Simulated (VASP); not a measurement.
## WN2 (P-6m2): band edges, masses and strain

Wanted: where the band edges of WN2 lie, how heavy the carriers are and how strain moves the gap. The start is a computed cell from the Materials Project.

Calculated with VASP 6.6.1; LDA; plane waves and PAW (W, N), in the first sound run; inputs show where later runs differ.

### Step 1. Starting point

Symmetry: P-6m2, No. 187, hexagonal system. Conventional cell: a = 2.916 Å, b = 2.916 Å, c = 3.901 Å, α = 90.00°, β = 90.00°, γ = 120.00°. Nearest to W lie 6 N at 2.09 Å. Nearest to N lie 1 N at 1.42 Å and 3 W at 2.09 Å. Farther neighbours and most contacts between anions are not listed.

Coordinates:

```cif
data_structure
_symmetry_space_group_name_H-M 'P-6m2'
_symmetry_Int_Tables_number 187
_cell_length_a 2.9164
_cell_length_b 2.9164
_cell_length_c 3.9011
_cell_angle_alpha 90.000
_cell_angle_beta 90.000
_cell_angle_gamma 120.000
_cell_volume 28.74
loop_
_atom_site_label
_atom_site_type_symbol
_atom_site_symmetry_multiplicity
_atom_site_Wyckoff_symbol
_atom_site_fract_x
_atom_site_fract_y
_atom_site_fract_z
_atom_site_occupancy
W1 W 1 f 0.66667 0.33333 0.50000 1
N1 N 2 g 0.00000 0.00000 0.81825 1
```

### Step 2. Relaxation of the atoms

The cell is kept as given; the atoms are relaxed first, so that no residual force shifts the band edges.

File INCAR:

```
SYSTEM = WN2
PREC = Accurate
ENCUT = 520
EDIFF = 1E-06
NELM = 100
ISMEAR = 0
SIGMA = 0.02
LREAL = .FALSE.
ALGO = Normal
GGA = CA
NBANDS = 14
LASPH = .TRUE.
LORBIT = 11
LWAVE = .FALSE.
LCHARG = .FALSE.
KPAR = 4
IBRION = 2
NSW = 40
ISIF = 2
EDIFFG = -0.005
```

File POSCAR:

```
WN2
1.0
    2.9164120520      0.0000000000      0.0000000000
   -1.4582060260      2.5256869250      0.0000000000
    0.0000000000      0.0000000000      3.9011090000
W N
1 2
Direct
    0.6666666670      0.3333333330      0.5000000000
    0.0000000000      0.0000000000      0.8182490000
    0.0000000000      0.0000000000      0.1817510000
```

File KPOINTS:

```
Automatic mesh
0
Gamma
10 10 8
0 0 0
```

Potentials, in the order of the species: W and N (LDA family, release 64).

Launch:

```sh
$ mpirun -np 4 vasp_std
```

What it wrote:

```text
[banner, memory and clock lines left out]
running    4 mpi-ranks, on    1 nodes
 distrk:  each k-point on    1 cores,    4 groups
 distr:  one band on    1 cores,    1 groups

 POSCAR found type information on POSCAR W N
 POSCAR found :  2 types and       3 ions
 LDA part: xc-table for (Slater(with rela. corr.)+CA(PZ))
 , standard interpolation
 POSCAR, INCAR and KPOINTS ok, starting setup
 FFT: planning ... GRIDC
 FFT: planning ... GRID_SOFT
 FFT: planning ... GRID
 WAVECAR not read
 entering main loop
       N       E                     dE             d eps       ncg     rms          rms(c)
DAV:   1     0.476826488987E+02    0.47683E+02   -0.78540E+03  1960   0.107E+03
DAV:   2    -0.340853847271E+02   -0.81768E+02   -0.74656E+02  2536   0.238E+02
DAV:   3    -0.374206211318E+02   -0.33352E+01   -0.32889E+01  2470   0.455E+01
DAV:   4    -0.374477192420E+02   -0.27098E-01   -0.27084E-01  2274   0.424E+00
DAV:   5    -0.374479546486E+02   -0.23541E-03   -0.23540E-03  2404   0.348E-01    0.370E+01
DAV:   6    -0.344160085982E+02    0.30319E+01   -0.88007E+00  2334   0.274E+01    0.120E+01
DAV:   7    -0.340809421822E+02    0.33507E+00   -0.12917E+00  2340   0.121E+01    0.115E+01
DAV:   8    -0.339945654174E+02    0.86377E-01   -0.18099E-01  2422   0.439E+00    0.186E+00
DAV:   9    -0.339888030706E+02    0.57623E-02   -0.23814E-02  2296   0.141E+00    0.696E-01
DAV:  10    -0.339884776074E+02    0.32546E-03   -0.15086E-03  2452   0.300E-01    0.682E-02
DAV:  11    -0.339884768453E+02    0.76217E-06   -0.55402E-05  2374   0.588E-02    0.495E-02
DAV:  12    -0.339884774558E+02   -0.61054E-06   -0.67536E-06  2534   0.216E-02
   1 F= -.33988477E+02 E0= -.33988477E+02  d E =-.339885E+02
 curvature:   0.00 expect dE= 0.000E+00 dE for cont linesearch  0.000E+00
 trial: gam= 0.00000 g(F)=  0.900E-03 g(S)=  0.000E+00 ort = 0.000E+00 (trialstep = 0.100E+01)
 search vector abs. value=  0.900E-03
 bond charge predicted
       N       E                     dE             d eps       ncg     rms          rms(c)
DAV:   1    -0.339880243638E+02    0.45248E-03   -0.17970E-01  2026   0.349E+00    0.144E-01
DAV:   2    -0.339881674449E+02   -0.14308E-03   -0.24041E-03  2644   0.472E-01    0.201E-01
DAV:   3    -0.339881555050E+02    0.11940E-04   -0.27843E-05  2134   0.517E-02    0.156E-01
DAV:   4    -0.339881324453E+02    0.23060E-04   -0.39452E-05  2446   0.603E-02    0.129E-02
DAV:   5    -0.339881325211E+02   -0.75725E-07   -0.43549E-06  2230   0.173E-02
   2 F= -.33988133E+02 E0= -.33988133E+02  d E =0.344935E-03
 trial-energy change:    0.000345  1 .order    0.000365   -0.000900    0.001630
 step:   0.3668(harm=  0.3558)  dis= 0.00171  next Energy=   -33.988644 (dE=-0.166E-03)
 bond charge predicted
       N       E                     dE             d eps       ncg     rms          rms(c)
DAV:   1    -0.339886061607E+02   -0.47372E-03   -0.71865E-02  2056   0.221E+00    0.884E-02
DAV:   2    -0.339886600319E+02   -0.53871E-04   -0.94296E-04  2602   0.297E-01    0.125E-01
DAV:   3    -0.339886550516E+02    0.49803E-05   -0.11130E-05  2170   0.327E-02    0.969E-02
DAV:   4    -0.339886454575E+02    0.95941E-05   -0.16928E-05  2446   0.395E-02    0.741E-03
DAV:   5    -0.339886454917E+02   -0.34143E-07   -0.19124E-06  1870   0.113E-02
   3 F= -.33988645E+02 E0= -.33988645E+02  d E =-.168036E-03
 curvature:  -0.18 expect dE=-0.108E-12 dE for cont linesearch -0.108E-12
 trial: gam=-0.00003 g(F)=  0.606E-12 g(S)=  0.000E+00 ort = 0.234E-07 (trialstep = 0.873E+00)
 search vector abs. value=  0.100E-09
 reached required accuracy - stopping structural energy minimisation
```

Wall time 14 s (4 MPI ranks of Intel Xeon Platinum 8488C (Sapphire Rapids), shared host); peak memory 0.6 GiB; 52 s of CPU time.

Lines that name or quote the potential files are left out of all logs, and their timing lines are given in words.

From OUTCAR (step 2):

```text
ion  position               nearest neighbor table
   1  0.667  0.333  0.500-   2 2.09   3 2.09   2 2.09   3 2.09   2 2.09   3 2.09
   2  0.000  0.000  0.818-   3 1.42   1 2.09   1 2.09   1 2.09
   3  0.000  0.000  0.182-   2 1.42   1 2.09   1 2.09   1 2.09

  LATTYP: Found a hexagonal cell.
 ALAT       =     2.9164120520
 C/A-ratio  =     1.3376398569

 Subroutine GETGRP returns: Found 12 space group operations
 (whereof 12 operations were pure point group operations)

The static configuration has the point symmetry D_3h.

 Found     70 irreducible k-points:

   k-points           NKPTS =     70   k-points in BZ     NKDIM =     70   number of bands    NBANDS=     14

   dimension x,y,z NGX =    24 NGY =   24 NGZ =   30
   dimension x,y,z NGXF=    48 NGYF=   48 NGZF=   60

   ENCUT  =  520.0 eV  38.22 Ry    6.18 a.u.   5.42  5.42  7.25*2*pi/ulx,y,z

   NELECT =      16.0000    total number of electrons

 k-points in reciprocal lattice and weights: Automatic mesh
   0.00000000  0.00000000  0.00000000       0.001
   0.10000000  0.00000000  0.00000000       0.007
   0.20000000  0.00000000  0.00000000       0.007
   0.30000000  0.00000000  0.00000000       0.007
   0.40000000 -0.00000000  0.00000000       0.007
   0.50000000  0.00000000  0.00000000       0.004
   0.10000000  0.10000000  0.00000000       0.007
   0.20000000  0.10000000  0.00000000       0.015
   0.30000000  0.10000000  0.00000000       0.015
[...]
0.40000000  0.20000000  0.50000000       0.007
   0.30000000  0.30000000  0.50000000       0.007

 average (electrostatic) potential at core
       1 -38.8233       2 -62.2076       3 -62.2076

 E-fermi :   7.9377

 k-point     1 :       0.0000    0.0000    0.0000
  band No.  band energies     occupation
    ...
      4       1.8180      2.00000
      5       1.8180      2.00000
      6       5.8114      2.00000
      7       5.8114      2.00000
      8       6.6792      2.00000
      9       9.1813      0.00000
     10       9.1813      0.00000
     11      11.5479      0.00000
     12      12.1620      0.00000
     13      12.1620      0.00000
    ...

 k-point     2 :       0.1000    0.0000    0.0000
  band No.  band energies     occupation
    ...
      4       1.3993      2.00000
      5       1.9507      2.00000
      6       5.5737      2.00000
      7       5.7605      2.00000
      8       6.3783      2.00000
      9       9.2389      0.00000
     10       9.3399      0.00000
     11      12.1204      0.00000
     12      12.3688      0.00000
     13      12.5110      0.00000
    ...

 k-point     3 :       0.2000    0.0000    0.0000
  band No.  band energies     occupation
    ...
      4       0.5295      2.00000
      5       2.2764      2.00000
      6       5.0408      2.00000
      7       5.5632      2.00000
      8       5.7718      2.00000
      9       9.4897      0.00000
     10       9.7793      0.00000
     11      12.1947      0.00000
     12      13.3368      0.00000
     13      14.2234      0.00000
    ...

  Total       -2.0616330     -2.0616330     -2.1993847     -0.0000000      0.0000000      0.0000000
  in kB     -114.9490700   -114.9490700   -122.6295977     -0.0000000      0.0000000      0.0000000
  external PRESSURE =    -117.5092459 kB  Pullay stress =       0.0000000 kB

  energy-cutoff  :      520.00
  volume of cell :       28.74
      direct lattice vectors                 reciprocal lattice vectors
     2.916412052  0.000000000  0.000000000     0.342887076  0.197965945  0.000000000
    -1.458206026  2.525686925  0.000000000     0.000000000  0.395931891  0.000000000
     0.000000000  0.000000000  3.901109000     0.000000000  0.000000000  0.256337365

 POSITION                                       TOTAL-FORCE (eV/Angst)
 -----------------------------------------------------------------------------------
      1.45821      0.84190      1.95055        -0.000000      0.000000     -0.000000
      0.00000      0.00000      3.19379         0.000000     -0.000000      0.000003
      0.00000      0.00000      0.70732         0.000000      0.000000     -0.000003
 -----------------------------------------------------------------------------------
    total drift:                                0.000000     -0.000000      0.000000

  FREE ENERGIE OF THE ION-ELECTRON SYSTEM (eV)
  ---------------------------------------------------
  free  energy   TOTEN  =       -33.9886454917 eV

  energy  without entropy=      -33.9886454917  energy(sigma->0) =      -33.98864549

 reached required accuracy - stopping structural energy minimisation

 total charge
# of ion       s       p       d       tot
------------------------------------------
    1        0.600   0.880   4.426   5.906
    2        1.213   2.511   0.000   3.725
    3        1.213   2.511   0.000   3.725
--------------------------------------------------
tot          3.026   5.903   4.426  13.356

[... 3 further parts left out ...]
```

The gap is read on the k-mesh alone, so it is an upper bound where the band edges lie off the mesh. The data set W keeps the semicore shell frozen, which is cheaper and a little less accurate. The run keeps the 12 symmetry operations of its start, so it cannot find a distortion of lower symmetry.

No atom moved by 0.005 Å in the relaxation.

This step gave:

```
SCF cycles                     : 22
electrons                      : 16
bands                          : 14
irreducible k-points           : 70
symmetry operations            : 12
free energy (TOTEN)            : -33.99 eV
Fermi energy                   : 7.938 eV
pressure                       : -11.75 GPa
metallic                       : no
valence top at k               : 0.3, 0.3, 0.5
conduction bottom at k         : 0, 0, 0
least direct gap at k          : 0.3, 0.3, 0.5
gap on the k-mesh              : 1.427 eV
least direct gap on the k-mesh : 1.432 eV
```

### Step 3. Bands on a dense mesh

A dense even mesh and a path are solved together, since either alone can miss a band edge.

INCAR: that of step 2 with these lines changed.

```diff
@@ -10,3 +10,3 @@
 GGA = CA
-NBANDS = 14
+NBANDS = 21
 LASPH = .TRUE.
@@ -16,5 +16,2 @@
 KPAR = 4
-IBRION = 2
-NSW = 40
 ISIF = 2
-EDIFFG = -0.005
```

File POSCAR:

```
WN2
1.0
    2.9164120520      0.0000000000      0.0000000000
   -1.4582060260      2.5256869250      0.0000000000
    0.0000000000      0.0000000000      3.9011090000
W N
1 2
Direct
    0.6666666670      0.3333333330      0.5000000000
    0.0000000000      0.0000000000      0.8186871554
    0.0000000000      0.0000000000      0.1813128446
```

File KPOINTS:

```
Automatic mesh
0
Gamma
16 16 10
0 0 0
```

File KPOINTS_OPT:

```
Line mode
24
Line-mode
Reciprocal
  0.00000000   0.00000000   0.00000000 GAMMA
  0.50000000   0.00000000   0.00000000 M

  0.50000000   0.00000000   0.00000000 M
  0.33333333   0.33333333   0.00000000 K

  0.33333333   0.33333333   0.00000000 K
  0.00000000   0.00000000   0.00000000 GAMMA

  0.00000000   0.00000000   0.00000000 GAMMA
  0.00000000   0.00000000   0.50000000 A

  0.00000000   0.00000000   0.50000000 A
  0.50000000   0.00000000   0.50000000 L

  0.50000000   0.00000000   0.50000000 L
  0.33333333   0.33333333   0.50000000 H

  0.33333333   0.33333333   0.50000000 H
  0.00000000   0.00000000   0.50000000 A

  0.50000000   0.00000000   0.50000000 L
  0.50000000   0.00000000   0.00000000 M

  0.33333333   0.33333333   0.00000000 K
  0.33333333   0.33333333   0.50000000 H
```

Launch:

```sh
$ mpirun -np 4 vasp_std
```

What it wrote:

```text
[... set-up lines as in an earlier step ...]
 entering main loop
       N       E                     dE             d eps       ncg     rms          rms(c)
DAV:   1     0.418877413896E+02    0.41888E+02   -0.73204E+03  7560   0.713E+02
DAV:   2    -0.349799589095E+02   -0.76868E+02   -0.70657E+02  9256   0.181E+02
DAV:   3    -0.374440690191E+02   -0.24641E+01   -0.24296E+01  8873   0.287E+01
DAV:   4    -0.374506995488E+02   -0.66305E-02   -0.66297E-02  8430   0.169E+00
DAV:   5    -0.374507169039E+02   -0.17355E-04   -0.17355E-04  8790   0.832E-02    0.369E+01
DAV:   6    -0.344097127968E+02    0.30410E+01   -0.22853E+00  8804   0.183E+01    0.117E+01
DAV:   7    -0.340840801537E+02    0.32563E+00   -0.57313E-01  8115   0.822E+00    0.117E+01
DAV:   8    -0.339971965675E+02    0.86884E-01   -0.14352E-01  8679   0.308E+00    0.238E+00
DAV:   9    -0.339890876834E+02    0.81089E-02   -0.19263E-02  8210   0.103E+00    0.897E-01
DAV:  10    -0.339886827948E+02    0.40489E-03   -0.11806E-03  8673   0.202E-01    0.567E-02
DAV:  11    -0.339886801337E+02    0.26611E-05   -0.60887E-05  8545   0.481E-02    0.499E-02
DAV:  12    -0.339886802082E+02   -0.74537E-07   -0.47888E-06  8560   0.145E-02
   1 F= -.33988680E+02 E0= -.33988680E+02  d E =-.207026E-58
 Start KPOINTS_OPT (optional k-point list driver)
k-point batch [1-180\216]
       N       E                     dE             ncg
DAV:   1     0.140255416042E+05   -0.76837E+05     7560
DAV:   2     0.396072021346E+03   -0.13629E+05     9255
DAV:   3    -0.411786632822E+02   -0.43725E+03     8917
DAV:   4    -0.424908866000E+02   -0.13122E+01     8558
DAV:   5    -0.424959142542E+02   -0.50277E-02     8874
DAV:   6    -0.424959453677E+02   -0.31113E-04     8464
DAV:   7    -0.424959456571E+02   -0.28938E-06     7475
k-point batch [181-216\216]
       N       E                     dE             ncg
DAV:   1     0.750904725388E+05   -0.23193E+05     1512
DAV:   2     0.724565186184E+05   -0.26340E+04     1798
DAV:   3     0.723746729062E+05   -0.81846E+02     1762
DAV:   4     0.723744380787E+05   -0.23483E+00     1680
DAV:   5     0.723744372001E+05   -0.87865E-03     1752
DAV:   6     0.723744371949E+05   -0.51931E-05     1661
DAV:   7     0.723744371948E+05   -0.52023E-07     1484
```

The job ended after 38 s (4 MPI ranks; peak memory 1.1 GiB; 2.4 min of CPU time).

Parts of OUTCAR (step 3):

```text
The static configuration has the point symmetry D_3h.

 Found    180 irreducible k-points:

   k-points           NKPTS =    180   k-points in BZ     NKDIM =    180   number of bands    NBANDS=     21

   NELECT =      16.0000    total number of electrons

 E-fermi :   8.0697

 k-point     1 :       0.0000    0.0000    0.0000
  band No.  band energies     occupation
    ...
      4       1.8180      2.00000
      5       1.8180      2.00000
      6       5.8115      2.00000
      7       5.8115      2.00000
      8       6.6794      2.00000
      9       9.1816      0.00000
     10       9.1816      0.00000
     11      11.5477      0.00000
     12      12.1622      0.00000
     13      12.1622      0.00000
    ...

 k-point     2 :       0.0625   -0.0000    0.0000
  band No.  band energies     occupation
    ...
      4       1.6438      2.00000
      5       1.8714      2.00000
      6       5.7139      2.00000
      7       5.7931      2.00000
      8       6.5557      2.00000
      9       9.2023      0.00000
     10       9.2396      0.00000
     11      11.8884      0.00000
     12      12.1402      0.00000
     13      12.3041      0.00000
    ...

  Total       -2.0629702     -2.0629702     -2.1983254      0.0000000      0.0000000      0.0000000
  in kB     -115.0236273   -115.0236273   -122.5705357      0.0000000      0.0000000      0.0000000
  external PRESSURE =    -117.5392634 kB  Pullay stress =       0.0000000 kB

 POSITION                                       TOTAL-FORCE (eV/Angst)
 -----------------------------------------------------------------------------------
      1.45821      0.84190      1.95055        -0.000000     -0.000000      0.000000
      0.00000      0.00000      3.19379         0.000000      0.000000     -0.000733
      0.00000      0.00000      0.70732         0.000000      0.000000      0.000733
 -----------------------------------------------------------------------------------
    total drift:                                0.000000     -0.000000      0.000000

  FREE ENERGIE OF THE ION-ELECTRON SYSTEM (eV)
  ---------------------------------------------------
  free  energy   TOTEN  =       -33.9886802082 eV

  energy  without entropy=      -33.9886802082  energy(sigma->0) =      -33.98868021

[... 6 parts as in an earlier step ...]

[... 7 further parts left out ...]
```

Numbers from this step:

```
SCF cycles                        : 12
bands                             : 21
irreducible k-points              : 180
Fermi energy                      : 8.070 eV
least gap on mesh and path        : 1.159 eV
least direct gap on mesh and path : 1.435 eV
valence top at k                  : 0.3333, 0.3333, 0.5
conduction bottom at k            : 0.2754, 0.2754, 0.5
least direct gap at k             : 0.3043, 0.3043, 0.5
```

Electronic bands along the path, in eV, zero at the valence-band top; v1 is the highest filled band, c1 the lowest empty one:

```
          point     v4     v3     v2     v1    c1    c2    c3    c4
              Γ  -6.09  -2.09  -2.09  -1.23  1.28  1.28  3.64  4.26
0.52 of the way  -5.41  -3.21  -2.54  -2.41  1.89  2.17  4.48  6.00
              M  -4.98  -3.92  -3.10  -2.30  3.12  3.29  5.35  7.25
0.48 of the way  -5.88  -5.26  -1.99  -1.60  2.16  4.14  4.95  7.58
              K  -7.11  -5.98  -1.44  -0.75  1.25  4.65  4.72  7.88
0.52 of the way  -5.55  -3.87  -2.46  -1.91  1.87  2.42  4.34  6.23
              Γ  -6.09  -2.09  -2.09  -1.23  1.28  1.28  3.64  4.26
0.48 of the way  -5.78  -3.10  -3.10  -1.72  2.08  2.08  3.91  4.22
              A  -5.01  -4.39  -4.39  -3.24  2.41  2.41  4.58  4.58
0.48 of the way  -5.79  -5.54  -3.02  -2.09  2.68  3.17  3.57  4.20
              L  -6.49  -5.52  -1.98  -1.04  3.76  3.77  4.16  4.56
0.52 of the way  -6.11  -5.01  -2.41  -0.63  1.96  3.14  4.35  4.92
              H  -6.17  -3.74  -3.67   0.00  1.64  1.81  4.26  5.56
0.52 of the way  -5.61  -5.42  -2.79  -1.75  2.19  3.34  3.92  4.22
              A  -5.01  -4.39  -4.39  -3.24  2.41  2.41  4.58  4.58
      jump to L  -6.49  -5.52  -1.98  -1.04  3.76  3.77  4.16  4.56
0.48 of the way  -6.12  -3.91  -2.19  -2.19  3.41  3.45  4.81  5.98
              M  -4.98  -3.92  -3.10  -2.30  3.12  3.29  5.35  7.25
      jump to K  -7.11  -5.98  -1.44  -0.75  1.25  4.65  4.72  7.88
0.48 of the way  -7.41  -4.55  -1.96  -1.01  1.49  2.97  5.46  6.21
              H  -6.17  -3.74  -3.67   0.00  1.64  1.81  4.26  5.56
```

Of the projections kept (W, N), the largest for each band there; the rest of the weight can lie on other orbitals:

```
point      v4      v3      v2      v1      c1      c2      c3      c4
    Γ  N 0.51  W 0.54  W 0.54  W 0.82  W 0.70  W 0.70  N 0.59  W 0.62
    M  N 0.84  W 0.61  N 0.61  W 0.87  W 0.86  W 0.99  W 0.62  W 0.55
    K  N 0.70  W 0.66  W 0.89  N 0.77  W 0.91  W 0.78  W 0.82  W 0.50
    Γ  N 0.51  W 0.54  W 0.54  W 0.82  W 0.70  W 0.70  N 0.59  W 0.62
    A  N 0.72  W 0.73  W 0.73  W 0.85  W 0.87  W 0.87  N 0.57  N 0.57
    L  N 0.81  W 0.63  W 0.81  N 0.69  W 0.87  W 0.93  W 0.67  W 0.78
```

At this level the gap is 1.16 eV. At -11.8 GPa the cell is away from the equilibrium volume of this level: left free, it would shrink.

(Part 1 of 11 ends here.)

[Lines on the potential files, build, host, timing and source positions are cut from VASP's logs without a mark.]

[Logs are printed without paths, hosts, clocks, repeated set-up lines and the standing remarks that a program may print on its own settings, such as how far it seeks lower states.]

[Hosts, paths, dates, database ids (printed as entryN), source tags and the programs' standing remarks are cut or masked in the printed files.]

[In band tables of VASP the shares of atoms and orbitals are scaled to a sum of 1 inside the atoms' spheres.]

[Gaps and slopes under strain along one axis are those of the sampled path and mesh points; where strain splits equal valleys, another of them can be the edge.]
